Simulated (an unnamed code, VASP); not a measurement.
## BaTiO3 in two plane-wave programs

One calculation is typed for both programs; each brings its own data sets. How far apart do they land? The cell is taken from a series of runs on this material, whose earlier steps may have relaxed, scaled, displaced or heated it; both programs get it as it stands.

Program: the unnamed code. Level of theory: plane waves, with VASP 6.6.1 beside it; PBEsol. Results are calculated unless marked as measured.

### 1. The starting structure

It takes space group P4mm (No. 99, tetragonal). Conventional cell: a = 3.970 Å, b = 3.970 Å, c = 4.257 Å, α = 90.00°, β = 90.00°, γ = 90.00°. O has 2 Ti at 1.80 to 2.46 Å and 4 Ba at 2.82 Å nearest. Nearest to O lie 2 Ti at 2.00 Å and 4 Ba at 2.79 to 3.03 Å. Nearest to Ti lie 5 O at 1.80 to 2.00 Å. Nearest to Ba lie 12 O at 2.79 to 3.03 Å. Farther neighbours and most contacts between anions are not listed.

Coordinates:

```xyz
5
Lattice="3.9699 0.0000 0.0000 0.0000 3.9699 0.0000 0.0000 0.0000 4.2572" Properties=species:S:1:pos:R:3 pbc="T T T"
O     1.9850    1.9850    0.1980
O     1.9850    0.0000    2.2226
O     0.0000    1.9850    2.2226
Ti    1.9850    1.9850    1.9955
Ba    0.0000    0.0000    4.1875
```

### 2. VASP: zone-centre phonons, PBEsol

Second derivatives magnify differences that forces hide, and they need a tight electronic threshold.

Lines of VASP's logs that name or quote its potential files are left out.

Contents of INCAR:

```
SYSTEM = BaTiO3
PREC = Accurate
ENCUT = 600
EDIFF = 1E-08
NELM = 120
ISMEAR = 0
SIGMA = 0.01
LREAL = .FALSE.
ALGO = Normal
GGA = PS
NBANDS = 26
LASPH = .TRUE.
LORBIT = 11
LWAVE = .FALSE.
LCHARG = .FALSE.
ISIF = 2
IBRION = 8
LEPSILON = .TRUE.
GGA_COMPAT = .FALSE.
EFERMI = MIDGAP
KPAR = 2
```

Contents of POSCAR:

```
BaTiO3
1.0
    3.9699201706      0.0000000000      0.0000000000
    0.0000000000      3.9699201706      0.0000000000
    0.0000000000      0.0000000000      4.2572309854
O Ti Ba
3 1 1
Direct
    0.5000000000      0.5000000000      0.0465189928
    0.5000000000      0.0000000000      0.5220671991
    0.0000000000      0.5000000000      0.5220671991
    0.5000000000      0.5000000000      0.4687366304
    0.0000000000      0.0000000000      0.9836099788
```

Contents of KPOINTS:

```
Automatic mesh
0
Gamma
8 8 8
0 0 0
```

PAW data sets: O, Ti_sv and Ba_sv (PBE family, release 64).

Started as:

```
$ mpirun -np 2 vasp_std
```

Numbers of over 12 decimals in the logs are rounded to 6 here.

The log of the run:

```text
[banner, memory and clock lines left out]
running    2 mpi-ranks, on    1 nodes
 distrk:  each k-point on    1 cores,    2 groups
 distr:  one band on    1 cores,    1 groups

 POSCAR found type information on POSCAR O TiBa
 POSCAR found :  3 types and       5 ions
|                                                                             |
|               ----> ADVICE to this user running VASP <----                  |
|                                                                             |
|     You enforced a specific xc type in the INCAR file but a different       |
|     [... a line on the potential file left out ...]
|     I HOPE YOU KNOW WHAT YOU ARE DOING!                                     |
|                                                                             |

 LDA part: xc-table for (Slater+PW92), standard interpolation
 POSCAR, INCAR and KPOINTS ok, starting setup
 FFT: planning ... GRIDC
 FFT: planning ... GRID_SOFT
 FFT: planning ... GRID
 WAVECAR not read
 entering main loop
       N       E                     dE             d eps       ncg     rms          rms(c)
DAV:   1     0.476766741228E+03    0.47677E+03   -0.22827E+04  3900   0.184E+03
DAV:   2     0.236133166776E+01   -0.47441E+03   -0.45809E+03  4534   0.479E+02
DAV:   3    -0.491959052820E+02   -0.51557E+02   -0.51052E+02  5376   0.150E+02
DAV:   4    -0.518270664870E+02   -0.26312E+01   -0.26267E+01  5998   0.300E+01
DAV:   5    -0.519033290765E+02   -0.76263E-01   -0.76244E-01  5348   0.409E+00    0.232E+01
DAV:   6    -0.422437377617E+02    0.96596E+01   -0.61563E+01  6020   0.716E+01    0.102E+01
DAV:   7    -0.421574699628E+02    0.86268E-01   -0.11946E+01  5440   0.256E+01    0.704E+00
DAV:   8    -0.419557228563E+02    0.20175E+00   -0.88611E-01  5312   0.911E+00    0.297E+00
DAV:   9    -0.419805913372E+02   -0.24868E-01   -0.25451E-01  5618   0.391E+00    0.128E+00
DAV:  10    -0.419644815779E+02    0.16110E-01   -0.10575E-01  5170   0.355E+00    0.376E-01
DAV:  11    -0.419634501934E+02    0.10314E-02   -0.74419E-03  5108   0.615E-01    0.807E-02
DAV:  12    -0.419633481892E+02    0.10200E-03   -0.73419E-04  4684   0.214E-01    0.456E-02
DAV:  13    -0.419633224494E+02    0.25740E-04   -0.19076E-04  5242   0.121E-01    0.202E-02
DAV:  14    -0.419633232603E+02   -0.81083E-06   -0.42763E-05  5440   0.520E-02    0.773E-03
DAV:  15    -0.419633232081E+02    0.52153E-07   -0.91497E-06  6016   0.272E-02    0.657E-03
DAV:  16    -0.419633230607E+02    0.14740E-06   -0.34751E-06  5338   0.187E-02    0.412E-03
DAV:  17    -0.419633228513E+02    0.20942E-06   -0.89793E-07  5156   0.105E-02    0.470E-04
DAV:  18    -0.419633228502E+02    0.10837E-08   -0.28192E-08  4290   0.153E-03
   1 F= -.41963323E+02 E0= -.41963323E+02  d E =0.000000E+00
 Linear response reoptimize wavefunctions to high precision
DAV:   1    -0.419633228590E+02   -0.87671E-08   -0.26489E-09  2950   0.415E-04
DAV:   2    -0.419633228590E+02   -0.41837E-10   -0.42891E-10  2358   0.173E-04
 Linear response G [H, r] |phi>, progress :
  Direction:   1
       N       E                     dE             d eps       ncg     rms
RMM:   1    -0.131479213869E+03   -0.13148E+03   -0.18026E+03  5791   0.682E+02
RMM:   2    -0.142616774799E+03   -0.11138E+02   -0.10175E+02  7098   0.569E+01
RMM:   3    -0.146340391449E+03   -0.37236E+01   -0.28897E+01  9425   0.178E+01
RMM:   4    -0.146924913273E+03   -0.58452E+00   -0.70399E+00  9794   0.806E+00
RMM:   5    -0.147140841731E+03   -0.21593E+00   -0.26042E+00 10082   0.435E+00
RMM:   6    -0.147238055265E+03   -0.97214E-01   -0.11702E+00 10082   0.254E+00
RMM:   7    -0.147279450762E+03   -0.41395E-01   -0.56091E-01 10158   0.161E+00
RMM:   8    -0.147296358905E+03   -0.16908E-01   -0.35189E-01 10130   0.104E+00
RMM:   9    -0.147307617096E+03   -0.11258E-01   -0.18583E-01 10073   0.709E-01
RMM:  10    -0.147312916047E+03   -0.52990E-02   -0.11723E-01  9929   0.499E-01
RMM:  11    -0.147318675856E+03   -0.57598E-02   -0.77730E-02  9777   0.348E-01
RMM:  12    -0.147320952184E+03   -0.22763E-02   -0.71902E-02  9702   0.249E-01
RMM:  13    -0.147323103029E+03   -0.21508E-02   -0.35403E-02  9645   0.179E-01
RMM:  14    -0.147323712872E+03   -0.60984E-03   -0.20004E-02  9610   0.133E-01
RMM:  15    -0.147323945012E+03   -0.23214E-03   -0.47873E-03  9579   0.101E-01
RMM:  16    -0.147324188124E+03   -0.24311E-03   -0.41787E-03  9521   0.791E-02
RMM:  17    -0.147324590607E+03   -0.40248E-03   -0.10928E-03  9469   0.631E-02
RMM:  18    -0.147324679752E+03   -0.89145E-04   -0.26102E-03  9394   0.526E-02
RMM:  19    -0.147324690110E+03   -0.10358E-04    0.25155E-03  9365   0.446E-02
RMM:  20    -0.147324660354E+03    0.29755E-04    0.37927E-04  9290   0.392E-02
RMM:  21    -0.147324732875E+03   -0.72520E-04    0.10622E-03  9209   0.350E-02
RMM:  22    -0.147324755876E+03   -0.23001E-04    0.24453E-04  9176   0.320E-02
[...]
RMM:  13    -0.369241744504E+00   -0.56218E-06   -0.20500E-06 15268   0.247E-03    0.771E-05
RMM:  14    -0.369241992294E+00   -0.24779E-06   -0.36853E-06 15629   0.198E-03    0.485E-05
RMM:  15    -0.369241971042E+00    0.21252E-07   -0.18805E-06 15685   0.163E-03    0.112E-04
RMM:  16    -0.369242102274E+00   -0.13123E-06   -0.18125E-06 15605   0.136E-03    0.117E-04
RMM:  17    -0.369242185796E+00   -0.83522E-07   -0.13702E-06 16234   0.117E-03    0.130E-04
[...]
RMM:   4    -0.714681823500E+00   -0.10529E-02   -0.11625E-02  7822   0.402E-01    0.153E-01
RMM:   5    -0.714341768934E+00    0.34005E-03   -0.15197E-03  7976   0.189E-01    0.610E-02
RMM:   6    -0.714652228366E+00   -0.31046E-03   -0.36814E-04  8779   0.889E-02    0.183E-02
RMM:   7    -0.714841934541E+00   -0.18971E-03   -0.83920E-05  8675   0.392E-02    0.705E-03
RMM:   8    -0.714952102008E+00   -0.11017E-03   -0.33918E-05  9153   0.201E-02    0.421E-03
RMM:   9    -0.715070663346E+00   -0.11856E-03   -0.12018E-05  8582   0.122E-02    0.848E-04
RMM:  10    -0.715074032531E+00   -0.33692E-05   -0.51674E-06  9302   0.680E-03    0.398E-04
RMM:  11    -0.715078221471E+00   -0.41889E-05   -0.28865E-06  9488   0.405E-03    0.278E-04
RMM:  12    -0.715084239623E+00   -0.60182E-05   -0.36783E-06  9117   0.266E-03    0.204E-04
RMM:  13    -0.715080699468E+00    0.35402E-05   -0.16686E-06  9168   0.182E-03    0.696E-05
RMM:  14    -0.715081452639E+00   -0.75317E-06   -0.44247E-07  9582   0.131E-03    0.522E-05
RMM:  15    -0.715081662492E+00   -0.20985E-06   -0.89416E-07  9781   0.999E-04    0.478E-05
RMM:  16    -0.715081323690E+00    0.33880E-06    0.24826E-07  9286   0.818E-04    0.832E-05
RMM:  17    -0.715082800440E+00   -0.14767E-05   -0.14936E-07  8680   0.732E-04    0.253E-05
RMM:  18    -0.715082705536E+00    0.94904E-07   -0.45866E-08  9799   0.615E-04    0.228E-05
RMM:  19    -0.715082775363E+00   -0.69827E-07   -0.16779E-07  9590   0.558E-04    0.221E-05
RMM:  20    -0.715082822378E+00   -0.47015E-07   -0.35153E-07  9583   0.517E-04    0.212E-05
 first order change of Fermi-energy  -0.15120E+01
 force on displaced ion       4 direction 3 :   0.000  -0.000 -20.653
 Born effective charge ion    4 direction 3 :   0.000   0.000   4.608
 Linear response progress:
  Degree of freedom:   8/  9
       N       E                     dE             d eps       ncg     rms          rms(c)
RMM:   1    -0.193905751905E+00   -0.19391E+00    0.12364E-01 19000   0.179E+00
RMM:   2    -0.199496257336E+00   -0.55905E-02   -0.37808E-02 18714   0.482E-01    0.682E-02
RMM:   3    -0.199786046287E+00   -0.28979E-03   -0.54965E-03 19781   0.199E-01    0.546E-02
RMM:   4    -0.199985251444E+00   -0.19921E-03   -0.73022E-04 19440   0.914E-02    0.160E-02
RMM:   5    -0.200104801437E+00   -0.11955E-03   -0.15489E-04 21376   0.359E-02    0.903E-03
RMM:   6    -0.200166778459E+00   -0.61977E-04   -0.33339E-05 20790   0.177E-02    0.319E-03
RMM:   7    -0.200193436201E+00   -0.26658E-04   -0.14892E-05 20571   0.103E-02    0.133E-03
RMM:   8    -0.200195412693E+00   -0.19765E-05   -0.52491E-06 20900   0.635E-03    0.679E-04
RMM:   9    -0.200194572760E+00    0.83993E-06   -0.59345E-06 21417   0.426E-03    0.530E-04
RMM:  10    -0.200195399843E+00   -0.82708E-06   -0.34108E-06 21924   0.285E-03    0.379E-04
RMM:  11    -0.200197491951E+00   -0.20921E-05   -0.25533E-06 19890   0.230E-03    0.103E-04
RMM:  12    -0.200197629697E+00   -0.13775E-06   -0.14265E-06 21075   0.172E-03    0.160E-04
RMM:  13    -0.200198498766E+00   -0.86907E-06   -0.22910E-06 20800   0.140E-03    0.575E-05
RMM:  14    -0.200198867509E+00   -0.36874E-06   -0.10456E-06 21833   0.113E-03    0.522E-05
[...]
RMM:  18    -0.200199270212E+00    0.28646E-07   -0.44090E-07 21728   0.708E-04    0.138E-05
RMM:  19    -0.200199257213E+00    0.12999E-07   -0.12287E-07 21755   0.658E-04    0.249E-05
RMM:  20    -0.200199208163E+00    0.49050E-07   -0.45433E-07 20617   0.625E-04    0.432E-05
RMM:  21    -0.200199231464E+00   -0.23301E-07   -0.33988E-07 21067   0.595E-04    0.454E-05
RMM:  22    -0.200199232659E+00   -0.11951E-08   -0.41144E-07 19671   0.573E-04    0.490E-05
RMM:  23    -0.200199219761E+00    0.12898E-07   -0.35406E-07 20066   0.557E-04    0.546E-05
RMM:  24    -0.200199230148E+00   -0.10386E-07   -0.36428E-07 19640   0.544E-04    0.555E-05
RMM:  25    -0.200199233511E+00   -0.33633E-08   -0.41079E-07 19358   0.532E-04    0.568E-05
 first order change of Fermi-energy  -0.19317E-04
 force on displaced ion       5 direction 1 :  -5.513   0.000   0.001
 Born effective charge ion    5 direction 1 :   2.680   0.000  -0.000
 Linear response progress:
  Degree of freedom:   9/  9
       N       E                     dE             d eps       ncg     rms          rms(c)
RMM:   1    -0.201646857580E+00   -0.20165E+00    0.12433E-01  8366   0.185E+00
RMM:   2    -0.206846561222E+00   -0.51997E-02   -0.41209E-02  8004   0.507E-01    0.833E-02
RMM:   3    -0.207134787634E+00   -0.28823E-03   -0.56840E-03  8135   0.218E-01    0.633E-02
RMM:   4    -0.207223630164E+00   -0.88843E-04   -0.84020E-04  8082   0.985E-02    0.425E-02
RMM:   5    -0.207444621088E+00   -0.22099E-03   -0.18984E-04  8045   0.633E-02    0.100E-02
RMM:   6    -0.207471048889E+00   -0.26428E-04   -0.49065E-05  8487   0.266E-02    0.636E-03
RMM:   7    -0.207491721874E+00   -0.20673E-04   -0.20114E-05  8702   0.142E-02    0.349E-03
RMM:   8    -0.207516504715E+00   -0.24783E-04   -0.81095E-06  9192   0.817E-03    0.849E-04
RMM:   9    -0.207516957312E+00   -0.45260E-06   -0.86696E-06  9057   0.510E-03    0.817E-04
RMM:  10    -0.207521021257E+00   -0.40639E-05   -0.51059E-06  9111   0.340E-03    0.345E-04
RMM:  11    -0.207523244732E+00   -0.22235E-05   -0.31885E-06  9158   0.247E-03    0.143E-04
RMM:  12    -0.207523254455E+00   -0.97224E-08   -0.32941E-06  9298   0.184E-03    0.149E-04
RMM:  13    -0.207523828368E+00   -0.57391E-06   -0.18162E-06  9219   0.149E-03    0.103E-04
RMM:  14    -0.207524776051E+00   -0.94768E-06   -0.15094E-06  9115   0.124E-03    0.259E-05
RMM:  15    -0.207524689994E+00    0.86056E-07   -0.15889E-06  9450   0.103E-03    0.426E-05
RMM:  16    -0.207524766266E+00   -0.76272E-07   -0.10623E-06  9669   0.895E-04    0.491E-05
RMM:  17    -0.207524585657E+00    0.18061E-06   -0.86894E-07  8870   0.811E-04    0.103E-04
RMM:  18    -0.207524752730E+00   -0.16707E-06   -0.77929E-07  8977   0.742E-04    0.869E-05
RMM:  19    -0.207524837428E+00   -0.84698E-07   -0.55460E-07  9285   0.682E-04    0.827E-05
RMM:  20    -0.207524854709E+00   -0.17282E-07   -0.49629E-07  9563   0.641E-04    0.859E-05
RMM:  21    -0.207524856583E+00   -0.18731E-08   -0.79609E-07  9053   0.609E-04    0.951E-05
 first order change of Fermi-energy   0.39363E+00
 force on displaced ion       5 direction 3 :   0.000   0.000  -4.786
 Born effective charge ion    5 direction 3 :   0.000   0.000   2.922
 Born effective charges drift removed
 Linear response finished
```

(Part 1 of 3 ends here.)

[Lines on the potential files, build, host, timing and source positions are cut from VASP's logs without a mark.]

[Logs are printed without paths, hosts, clocks, repeated set-up lines and the standing remarks that a program may print on its own settings, such as how far it seeks lower states.]

[Hosts, paths, dates, database ids (printed as entryN), source tags and the programs' standing remarks are cut or masked in the printed files.]

[VASP runs that did not converge can be left out without a line of their own.]
